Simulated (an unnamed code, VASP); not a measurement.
# Cross-check of BiAs between VASP and the unnamed code, part 3 of 3

Wanted: the spread between two codes on one cell, functional and k mesh. The cell is invented: As first built, before any earlier steps moved the atoms: it takes the AlAs structure with some of its atoms replaced by other elements, volume scaled by an estimate. It may not be a known or stable phase. The cell comes out of the VASP series on this material, whose earlier steps may have relaxed, scaled or displaced it; both programs get it as it stands.

VASP 6.6.1 and the unnamed code.

So far. Step 4 (Differences): The forces differ by 6.2 meV/Å r.m.s., which is 3.4 % of the r.m.s. force of 0.18 eV/Å (both taken over all components). Among the levels compared (up to four filled and three empty ones at each point), filled levels agree within 43 meV and empty ones within 68 meV.

**6. VASP: band structure, HSEsol**

Level of this step: HSEsol; plane waves and PAW (Bi_d, As); invented cell (VASP).

The same cell, functional, mesh and smearing now go to VASP, with its own data sets and cutoff.

Input file INCAR:

```
SYSTEM = BiAs
PREC = Accurate
ENCUT = 400
EDIFF = 1E-06
NELM = 100
ISMEAR = 0
SIGMA = 0.02
LREAL = .FALSE.
ALGO = Normal
LHFCALC = .TRUE.
AEXX = 0.25
GGA = PS
HFSCREEN = 0.2
LASPH = .TRUE.
NBANDS = 26
PRECFOCK = Fast
LORBIT = 11
LWAVE = .FALSE.
LCHARG = .FALSE.
KPAR = 2
```

Input file POSCAR:

```
BiAs
1.0
    5.0716037739     -0.0000000910      0.0000000000
   -2.5358025406      4.3921383167      0.0000000000
    0.0000000000      0.0000000000      6.3422180812
Bi As
2 2
Direct
    0.3333333300      0.6666666700      0.9681709195
    0.6666666700      0.3333333300      0.4681709195
    0.3333333300      0.6666666700      0.4078290805
    0.6666666700      0.3333333300      0.9078290805
```

Input file KPOINTS:

```
Automatic mesh
0
Gamma
3 3 2
0 0 0
```

Input file KPOINTS_OPT:

```
Line mode
6
Line-mode
Reciprocal
  0.00000000   0.00000000   0.00000000 GAMMA
  0.50000000   0.00000000   0.00000000 M

  0.50000000   0.00000000   0.00000000 M
  0.33333333   0.33333333   0.00000000 K

  0.33333333   0.33333333   0.00000000 K
  0.00000000   0.00000000   0.00000000 GAMMA

  0.00000000   0.00000000   0.00000000 GAMMA
  0.00000000   0.00000000   0.50000000 A

  0.00000000   0.00000000   0.50000000 A
  0.50000000   0.00000000   0.50000000 L

  0.50000000   0.00000000   0.50000000 L
  0.33333333   0.33333333   0.50000000 H

  0.33333333   0.33333333   0.50000000 H
  0.00000000   0.00000000   0.50000000 A

  0.50000000   0.00000000   0.50000000 L
  0.50000000   0.00000000   0.00000000 M

  0.33333333   0.33333333   0.00000000 K
  0.33333333   0.33333333   0.50000000 H
```

PAW data sets: Bi_d and As (PBE family, release 64).

Command:

```sh
$ mpirun -np 4 vasp_std
```

Numbers of over 12 decimals in the logs are rounded to 6 here.

The log of the run:

```text
[banner, memory and clock lines left out]
running    4 mpi-ranks, on    1 nodes
[...]
|                                                                             |
|               ----> ADVICE to this user running VASP <----                  |
|                                                                             |
|     You enforced a specific xc type in the INCAR file but a different       |
|     [... a line on the potential file left out ...]
|     I HOPE YOU KNOW WHAT YOU ARE DOING!                                     |
|                                                                             |

 LDA part: xc-table for (Slater+PW92), standard interpolation
 found WAVECAR, reading the header
 POSCAR, INCAR and KPOINTS ok, starting setup
[...]
reading WAVECAR
 the WAVECAR file was read successfully
 initial charge from wavefunction
 entering main loop
       N       E                     dE             d eps       ncg     rms          rms(c)
[...]
1 F= -.20710187E+02 E0= -.20710187E+02  d E =-.294173E-37
 Start KPOINTS_OPT (optional k-point list driver)
k-point batch [1-6\54]
       N       E                     dE             ncg
DAV:   1    -0.288673231091E+03   -0.28334E+04      320
DAV:   2    -0.261894155535E+04   -0.23303E+04      326
DAV:   3    -0.287670128314E+04   -0.25776E+03      370
DAV:   4    -0.289045846386E+04   -0.13757E+02      388
DAV:   5    -0.289088475797E+04   -0.42629E+00      426
DAV:   6    -0.289089608019E+04   -0.11322E-01      428
DAV:   7    -0.289089626558E+04   -0.18539E-03      426
DAV:   8    -0.289089626906E+04   -0.34844E-05      384
DAV:   9    -0.289089626920E+04   -0.13344E-06      280
[...]
k-point batch [49-54\54]
       N       E                     dE             ncg
DAV:   1    -0.318090082777E+03   -0.60339E+04      320
DAV:   2    -0.261911680576E+04   -0.23010E+04      354
DAV:   3    -0.286068069671E+04   -0.24156E+03      380
DAV:   4    -0.287315441966E+04   -0.12474E+02      338
DAV:   5    -0.287362394099E+04   -0.46952E+00      426
DAV:   6    -0.287363757663E+04   -0.13636E-01      442
DAV:   7    -0.287363785413E+04   -0.27750E-03      432
DAV:   8    -0.287363785879E+04   -0.46622E-05      344
DAV:   9    -0.287363785897E+04   -0.18100E-06      276
```

From OUTCAR (step 6):

```text
 POSITION                                       TOTAL-FORCE (eV/Angst)
 -----------------------------------------------------------------------------------
     -0.00000      2.92809      6.14035         0.000000      0.000000      0.322830
      2.53580      1.46405      2.96924        -0.000000     -0.000000      0.322830
     -0.00000      2.92809      2.58654         0.000000      0.000000     -0.322830
      2.53580      1.46405      5.75765        -0.000000      0.000000     -0.322830
 -----------------------------------------------------------------------------------
    total drift:                                0.000014     -0.000008     -0.000291

  FREE ENERGIE OF THE ION-ELECTRON SYSTEM (eV)
  ---------------------------------------------------
  free  energy   TOTEN  =       -20.7101868960 eV

  energy  without entropy=      -20.7101868960  energy(sigma->0) =      -20.71018690

[... 2 parts as in an earlier step ...]

[... 1 further part left out ...]
[key lines of the parts left out:]
E-fermi :   3.7187
```

**7. Differences**

Compared:

```
                     quantity  unnamed  VASP  difference
gap over the path points (eV)   0.255  0.268      -0.014
```

Forces (eV/Å; atoms numbered as in POSCAR):

```
atom       unnamed x, y, z          VASP x, y, z
 Bi1   0.000, 0.000, 0.327   0.000, 0.000, 0.323
 Bi2   0.000, 0.000, 0.327   0.000, 0.000, 0.323
 As3  0.000, 0.000, -0.328  0.000, 0.000, -0.323
 As4  0.000, 0.000, -0.328  0.000, 0.000, -0.323
```

Levels at points of the path, from each program's valence-band top (eV; 4 filled, then empty):

```
k (reciprocal lattice)                                 unnamed                                    VASP
     0.000 0.000 0.000  -3.98 -2.16 -2.09 -2.09 0.30 0.30 2.59  -3.96 -2.16 -2.08 -2.08 0.32 0.32 2.60
     0.400 0.000 0.000  -3.65 -2.80 -2.78 -0.99 1.50 2.35 3.33  -3.64 -2.79 -2.77 -0.98 1.51 2.36 3.33
     0.400 0.200 0.000   -4.08 -3.34 -1.57 0.00 1.08 2.46 2.62   -4.07 -3.33 -1.56 0.00 1.10 2.47 2.62
     0.200 0.200 0.000  -3.40 -3.00 -2.19 -0.56 0.46 2.23 2.51  -3.38 -2.98 -2.18 -0.56 0.48 2.24 2.51
     0.067 0.067 0.000  -3.65 -2.35 -2.22 -1.85 0.26 0.60 2.54  -3.63 -2.35 -2.21 -1.84 0.27 0.61 2.55
     0.000 0.000 0.100  -3.94 -2.16 -2.16 -2.01 0.35 0.35 2.50  -3.93 -2.15 -2.15 -2.01 0.36 0.36 2.51
     0.000 0.000 0.500  -3.20 -3.20 -2.51 -2.51 1.25 1.25 1.25  -3.19 -3.19 -2.50 -2.50 1.27 1.27 1.27
     0.400 0.000 0.500  -2.81 -2.81 -1.66 -1.66 0.80 0.80 2.58  -2.81 -2.81 -1.65 -1.65 0.81 0.81 2.58
     0.400 0.200 0.500  -2.29 -2.29 -0.95 -0.95 0.66 0.66 1.95  -2.29 -2.29 -0.94 -0.94 0.68 0.68 1.96
     0.200 0.200 0.500  -2.61 -2.61 -1.27 -1.27 0.65 0.65 1.74  -2.60 -2.60 -1.26 -1.26 0.66 0.66 1.75
```

The forces differ by 2.7 meV/Å r.m.s., which is 1.4 % of the r.m.s. force of 0.19 eV/Å (both taken over all components). Among the levels compared (up to four filled and three empty ones at each point), filled levels agree within 16 meV and empty ones within 16 meV.

**8. What came out**

- difference in gap over the path points (band structure, PBE0): -0.037 eV
- r.m.s. force difference (band structure, PBE0): 6.2 meV/Å
- difference in gap over the path points (band structure, HSEsol): -0.014 eV

**Reading.** The r.m.s. force difference is 6.2 meV/Å (band structure, PBE0), within the 12 meV/Å picked in this series as the mark of a large difference. How closely two codes agree says nothing of how well the functional describes the real material.

[Lines on the potential files, build, host, timing and source positions are cut from VASP's logs without a mark.]

[Logs are printed without paths, hosts, clocks, repeated set-up lines and the standing remarks that a program may print on its own settings, such as how far it seeks lower states.]

[Hosts, paths, dates, database ids (printed as entryN), source tags and the programs' standing remarks are cut or masked in the printed files.]
